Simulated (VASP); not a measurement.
# SiC (P6_3mc) in VASP: single point with HSE06

Aim: the single point of SiC with HSE06.

All numbers are computed with VASP 6.6.1; they aren't measurements. Logs are shortened: lines on timing, memory, paths and dates and some standing lists are left out, and cuts for length are marked.

## Step 1: The cell of the first run

It takes space group P6_3mc (No. 186, hexagonal). The conventional cell has a = 3.092 Å, b = 3.092 Å, c = 5.074 Å, α = 90.00°, β = 90.00°, γ = 120.00°. Within 2.5 Å of Si (site symmetry 3m) lie 4 C at 1.89 to 1.91 Å. C (site symmetry 3m) has 4 Si at 1.89 to 1.91 Å within 2.5 Å.

## Step 2: Single point, HSE06

POSCAR

```
SiC
1.0
    3.0918290149      0.0000000000      0.0000000000
   -1.5459145075      2.6776024711      0.0000000000
    0.0000000000      0.0000000000      5.0737922218
Si C
2 2
Direct
    0.3333333333      0.6666666667      0.4995713865
    0.6666666667      0.3333333333      0.9995713865
    0.3333333333      0.6666666667      0.8754286135
    0.6666666667      0.3333333333      0.3754286135
```

INCAR.step1

```
SYSTEM = SiC
  PREC = Accurate
  ENCUT = 520
  EDIFF = 1E-5
  ISMEAR = 0
  SIGMA = 0.01
  LREAL = .False.
  LASPH = .True.
  NELM = 100
  ALGO = Normal
  ISIF = 2
  LWAVE = .True.
  LCHARG = .False.
  NBANDS = 16
  GGA = PE
  LUSENCCL = .False.
```

INCAR.step2

```
SYSTEM = SiC
  PREC = Accurate
  ENCUT = 520
  EDIFF = 1E-6
  ISMEAR = 0
  SIGMA = 0.01
  LREAL = .False.
  LASPH = .True.
  NELM = 100
  ALGO = Normal
  ISIF = 2
  LWAVE = .False.
  LCHARG = .False.
  GGA = PE
  LHFCALC = .True.
  HFSCREEN = 0.2079
  PRECFOCK = Normal
  NBANDS = 16
  ISTART = 1
  LUSENCCL = .False.
```

KPOINTS

```
regular mesh
0
Gamma
  6 6 4
  0 0 0
```

Potentials or basis: VASP PAW PBE potentials, release 64 (Si, C).

Launch:

```bash
$ cat potpaw_PBE.64/Si/POTCAR potpaw_PBE.64/C/POTCAR > POTCAR
$ cp INCAR.step1 INCAR
$ mpirun -np 1 vasp_std > vasp.out
$ cp INCAR.step2 INCAR
$ mpirun -np 1 vasp_std > vasp.out
```

OUTCAR:

```text
SYSTEM = SiC
   PREC = Accurate
   ENCUT = 520
   EDIFF = 1E-6
   ISMEAR = 0
   LREAL = .False.
   LASPH = .True.
   NELM = 100
   ISIF = 2
   GGA = PE
   LHFCALC = .True.
   HFSCREEN = 0.2079
   PRECFOCK = Normal
   ISTART = 1

 ion  position               nearest neighbor table
   1  0.333  0.667  0.500-   4 1.89   4 1.89   4 1.89   3 1.91   2 3.10   2 3.10   2 3.10   2 3.10
                             2 3.10   2 3.10
   2  0.667  0.333  1.000-   3 1.89   3 1.89   3 1.89   4 1.91   1 3.10   1 3.10   1 3.10   1 3.10
                             1 3.10   1 3.10
   3  0.333  0.667  0.875-   2 1.89   2 1.89   2 1.89   1 1.91
   4  0.667  0.333  0.375-   1 1.89   1 1.89   1 1.89   2 1.91

  LATTYP: Found a hexagonal cell.
 ALAT       =     3.0918290149
 C/A-ratio  =     1.6410326048

  Lattice vectors:

 A1 = (   3.0918290149,   0.0000000000,   0.0000000000)
 A2 = (  -1.5459145075,   2.6776024711,   0.0000000000)
 A3 = (   0.0000000000,   0.0000000000,   5.0737922218)

Analysis of symmetry for initial positions (statically):
=====================================================================
 Subroutine PRICEL returns:
 Original cell was already a primitive cell.

 Routine SETGRP: Setting up the symmetry group for a
 hexagonal supercell.

 Subroutine GETGRP returns: Found 12 space group operations
 (whereof  6 operations were pure point group operations)
 out of a pool of 24 trial point group operations.

The static configuration has the point symmetry C_3v.
 The point group associated with its full space group is C_6v.

Analysis of symmetry for dynamics (positions and initial velocities):
=====================================================================
 Subroutine PRICEL returns:
 Original cell was already a primitive cell.

 Routine SETGRP: Setting up the symmetry group for a
 hexagonal supercell.

 Subroutine GETGRP returns: Found 12 space group operations
 (whereof  6 operations were pure point group operations)
 out of a pool of 24 trial point group operations.

The dynamic configuration has the point symmetry C_3v.
 The point group associated with its full space group is C_6v.

 Subroutine INISYM returns: Found 12 space group operations
 (whereof  6 operations are pure point group operations),
 and found     1 'primitive' translations

----------------------------------------------------------------------------------------

                                     Primitive cell

  volume of cell :      42.0043

  direct lattice vectors                    reciprocal lattice vectors
     3.091829015  0.000000000  0.000000000     0.323433151  0.186734217 -0.000000000
    -1.545914508  2.677602471  0.000000000     0.000000000  0.373468433  0.000000000
     0.000000000  0.000000000  5.073792222     0.000000000 -0.000000000  0.197091240

  length of vectors
     3.091829015  3.091829015  5.073792222     0.373468433  0.373468433  0.197091240

  position of ions in fractional coordinates (direct lattice)
     0.333333333  0.666666667  0.499571387
     0.666666667  0.333333333  0.999571387
     0.333333333  0.666666667  0.875428613
     0.666666667  0.333333333  0.375428613

  ion indices of the primitive-cell ions
   primitive index   ion index
                 1           1
                 2           2
                 3           3
                 4           4

----------------------------------------------------------------------------------------

 KPOINTS: regular mesh

Automatic generation of k-mesh.
 Grid dimensions read from file:
 generate k-points for:    6    6    4

 Generating k-lattice:

  Cartesian coordinates                     Fractional coordinates (reciprocal lattice)
     0.053905525  0.031122369 -0.000000000     0.166666667  0.000000000  0.000000000
     0.000000000  0.062244739  0.000000000     0.000000000  0.166666667  0.000000000
     0.000000000 -0.000000000  0.049272810     0.000000000  0.000000000  0.250000000

  Length of vectors
     0.062244739  0.062244739  0.049272810

  Shift w.r.t. Gamma in fractional coordinates (k-lattice)
     0.000000000  0.000000000  0.000000000

 Subroutine IBZKPT returns following result:
 ===========================================

 Found     21 irreducible k-points:

 Following reciprocal coordinates:
            Coordinates               Weight
  0.000000  0.000000  0.000000      1.000000
  0.166667  0.000000  0.000000      6.000000
  0.333333  0.000000  0.000000      6.000000
  0.500000  0.000000  0.000000      3.000000
  0.166667  0.166667  0.000000      6.000000
  0.333333  0.166667  0.000000     12.000000
[... 13 lines left out ...]
  0.333333  0.166667  0.500000     12.000000
  0.333333  0.333333  0.500000      2.000000
   k-points           NKPTS =     21   k-points in BZ     NKDIM =    144   number of bands    NBANDS=     16
   number of dos      NEDOS =    301   number of ions     NIONS =      4
   total plane-waves  NPLWV =  23040
   dimension x,y,z NGX =    24 NGY =   24 NGZ =   40
   dimension x,y,z NGXF=    48 NGYF=   48 NGZF=   80
   ions per type =               2   2
   NGX,Y,Z   is equivalent  to a cutoff of  12.90, 12.90, 13.11 a.u.
   NGXF,Y,Z  is equivalent  to a cutoff of  25.81, 25.81, 26.21 a.u.
 SYSTEM =  SiC
   PREC   = accura    normal or accurate (medium, high low for compatibility)
   ISTART =      1    job   : 0-new  1-cont  2-samecut
   ICHARG =      0    charge: 1-file 2-atom 10-const
   ISPIN  =      1    spin polarized calculation?
   LNONCOLLINEAR =      F non collinear calculations
   LSORBIT =      F    spin-orbit coupling
   LASPH  =      T    aspherical Exc in radial PAW
   ENCUT  =  520.0 eV  38.22 Ry    6.18 a.u.   5.75  5.75  9.43*2*pi/ulx,y,z
   NELM   =    100;   NELMIN=  2; NELMDL=  0     # of ELM steps
   EDIFF  = 0.1E-05   stopping-criterion for ELM
   LREAL  =      F    real-space projection
   EDIFFG = 0.1E-04   stopping-criterion for IOM
   NSW    =      0    number of steps for IOM
   IBRION =     -1    ionic relax: 0-MD 1-quasi-New 2-CG
   NFREE  =      0    steps in history (QN), initial steepest desc. (CG)
   ISIF   =      2    stress and relaxation
   ISYM   =      3    0-nonsym 1-usesym 2-fastsym
   POTIM  = 0.5000    time-step for ionic-motion
   TEBEG  =    0.0;   TEEND  =   0.0 temperature during run
   PSTRESS=    0.0 pullay stress
   NELECT =      16.0000    total number of electrons
   NUPDOWN=      -1.0000    fix difference up-down
   EMIN   =  10.00;   EMAX   =-10.00  energy-range for DOS
   EFERMI =   0.00;   METHOD = LEGACY
   ISMEAR =     0;   SIGMA  =   0.01  broadening in eV -4-tet -1-fermi 0-gaus
   EFERMI_NEDOS =   21; number of points for ismear=-14 and -15
   IALGO  =     38    algorithm
   IMIX   =      1    mixing-type and parameters
     AMIX     =   0.40;   BMIX     =  1.00
     AMIX_MAG =   1.60;   BMIX_MAG =  1.00
  volume/ion in A,a.u.               =      10.50        70.86
  Fermi-wavevector in a.u.,A,eV,Ry     =   1.186725  2.242585 19.161304  1.408316
  Thomas-Fermi vector in A             =   2.322892
   LORBIT       =      0    0 simple, 1 ext, 2 COOP (PROOUT), +10 PAW based schemes
   GGA     = PE    functional components
   LHFCALC =     T    Hartree Fock is set to
   PRECFOCK=normal    Normal, Fast or Accurate (Low or Medium for compatibility)
   ENCUT4O =  -1.0   cutoff for four orbital integrals eV
   NKREDX  =     1    reduce k-point grid by
   NKREDY  =     1    reduce k-point grid by
   NKREDZ  =     1    reduce k-point grid by
   AEXX    =    0.2500 exact exchange contribution
   HFSCREEN=    0.2079 screening length (either q_TF or 0.3 A-1)
   HFSCREENC=   0.2079 screening length for correlation (either q_TF or 0.3 A-1)
   ENCUTFOCK=  -1.0 apply spherical cutoff to Coloumb kernel
   IVDW    =     0    specifies the selected vdW correction
   LEPSILON=     F    determine dielectric tensor
   LRPA    =     F    only Hartree local field effects (RPA)
 non-spin polarized calculation
 Gauss-broadening in eV      SIGMA  =   0.01
  energy-cutoff  :      520.00
  volume of cell :       42.00
 maximum number of plane-waves:      1170
 NGX is ok and might be reduce to    24
  NGX = 18; NGY = 18; NGZ = 30

 number of electron      16.0000000 magnetization

 Free energy of the ion-electron system (eV)
  ---------------------------------------------------
  ext. energy  EPLUGINS =         0.00000000
  ---------------------------------------------------
  free energy    TOTEN  =       -34.81681651 eV

  energy without entropy =      -34.81681651  energy(sigma->0) =      -34.81681651

 E-fermi :   7.5926     XC(G=0):  -9.2993

 val. band max:        7.4963008448   @ k =   0.0000   0.0000   0.0000
 cond. band min:      10.6854339299   @ k =   0.3333   0.3333   0.0000
 fundamental gap:      3.1891330850
 Fermi energy:         7.5926112241

 k-point     1 :       0.0000    0.0000    0.0000
  band No.  band energies     occupation
      1      -9.5479      2.00000
      2      -5.7597      2.00000
      3      -1.9449      2.00000
      4       6.0419      2.00000
      5       6.0419      2.00000
      6       7.3827      2.00000
[... 8 lines left out ...]
     15      17.7367      0.00000
     16      20.3680      0.00000

 k-point     2 :       0.1667    0.0000    0.0000
  band No.  band energies     occupation
      1      -9.0338      2.00000
      2      -5.3285      2.00000
      3      -1.4720      2.00000
      4       3.7156      2.00000
      5       5.3057      2.00000
      6       5.7709      2.00000
[... 8 lines left out ...]
     15      18.2946      0.00000
     16      18.7466      0.00000

 k-point     3 :       0.3333    0.0000    0.0000
  band No.  band energies     occupation
      1      -7.5665      2.00000
      2      -4.3162      2.00000
      3      -0.6088      2.00000
      4       0.7907      2.00000
      5       2.6982      2.00000
      6       4.2772      2.00000
[... 8 lines left out ...]
     15      19.8130      0.00000
     16      21.1149      0.00000
[... 305 lines left out ...]
 k-point    20 :       0.3333    0.1667    0.5000
  band No.  band energies     occupation
      1      -5.2533      2.00000
      2      -5.2533      2.00000
      3      -0.6798      2.00000
      4      -0.6798      2.00000
      5       3.0857      2.00000
      6       3.0857      2.00000
[... 8 lines left out ...]
     15      20.6734      0.00000
     16      20.6734      0.00000

 k-point    21 :       0.3333    0.3333    0.5000
  band No.  band energies     occupation
      1      -4.4597      2.00000
      2      -4.4597      2.00000
      3      -0.9423      2.00000
      4      -0.9423      2.00000
      5       1.4387      2.00000
      6       1.4387      2.00000
[... 8 lines left out ...]
     15      20.4401      0.00000
     16      20.4401      0.00000

------------------------ aborting loop because EDIFF is reached ----------------------------------------

  FORCE on cell =-STRESS in cart. coord.  units (eV):
  Direction    XX          YY          ZZ          XY          YZ          ZX
  --------------------------------------------------------------------------------------
  -------------------------------------------------------------------------------------
  Total       -1.3000666     -1.3000666     -1.3597679      0.0000000      0.0000000      0.0000000
  in kB      -49.5886105    -49.5886105    -51.8658062      0.0000000      0.0000000      0.0000000
  external PRESSURE =     -50.3476757 kB  Pullay stress =       0.0000000 kB

 VOLUME and BASIS-vectors are now :
 -----------------------------------------------------------------------------
  energy-cutoff  :      520.00
  volume of cell :       42.00
      direct lattice vectors                 reciprocal lattice vectors
     3.091829015  0.000000000  0.000000000     0.323433151  0.186734217 -0.000000000
    -1.545914508  2.677602471  0.000000000     0.000000000  0.373468433  0.000000000
     0.000000000  0.000000000  5.073792222     0.000000000 -0.000000000  0.197091240

 POSITION                                       TOTAL-FORCE (eV/Angst)
 -----------------------------------------------------------------------------------
     -0.00000      1.78507      2.53472         0.000000     -0.000000     -0.019007
      1.54591      0.89253      5.07162        -0.000000      0.000000     -0.019007
     -0.00000      1.78507      4.44174         0.000000      0.000000      0.019007
      1.54591      0.89253      1.90485         0.000000     -0.000000      0.019007
 -----------------------------------------------------------------------------------
    total drift:                               -0.000000     -0.000000     -0.000056

  FREE ENERGIE OF THE ION-ELECTRON SYSTEM (eV)
  ---------------------------------------------------
  free  energy   TOTEN  =       -34.8168165109 eV

  energy  without entropy=      -34.8168165109  energy(sigma->0) =      -34.81681651
```

Run time: 27 min. Hardware: 1 × NVIDIA H100 80GB with 1 thread of AMD EPYC 7R13 (Zen 3), shared host; peak memory 1.2 GiB.

Results:

| Property | Result |
| --- | --- |
| Free energy | -34.8168 eV |
| Pressure | -5.0 GPa |
| Largest force | 0.019 eV/Å |
| Band gap on the k mesh | 3.19 eV (least direct gap 5.02 eV) |

Forces in eV/Å, atoms in the order of the input:
```
Si   0.000  0.000 -0.019
Si   0.000  0.000 -0.019
C    0.000  0.000  0.019
C    0.000  0.000  0.019
```

Stress tensor (GPa, compression positive):
```
-4.96  0.00  0.00
 0.00 -4.96  0.00
 0.00  0.00 -5.19
```

Levels at points of the mesh, in eV from the valence-band top:
| k point | band 4 | band 5 | band 6 | band 7 | band 8 | band 9 | band 10 | band 11 | band 12 | band 13 |
| --- | --- | --- | --- | --- | --- | --- | --- | --- | --- | --- |
| (0.00, 0.00, 0.00) | -1.45 | -1.45 | -0.11 | 0.00 | 0.00 | 5.82 | 7.31 | 7.79 | 7.79 | 8.92 |
| (0.50, 0.00, 0.00) | -6.88 | -5.88 | -3.62 | -3.47 | -1.32 | 3.71 | 5.24 | 7.99 | 8.30 | 11.39 |
| (0.00, 0.00, 0.50) | -4.83 | -0.79 | -0.79 | -0.79 | -0.79 | 6.97 | 6.97 | 8.52 | 8.52 | 8.52 |
| (0.50, 0.00, 0.50) | -8.98 | -2.67 | -2.67 | -2.53 | -2.53 | 4.24 | 4.24 | 6.30 | 6.30 | 11.76 |

Caveat: the cell stands under tension; the PAW data sets were made with another functional, which shifts forces and pressure a little.
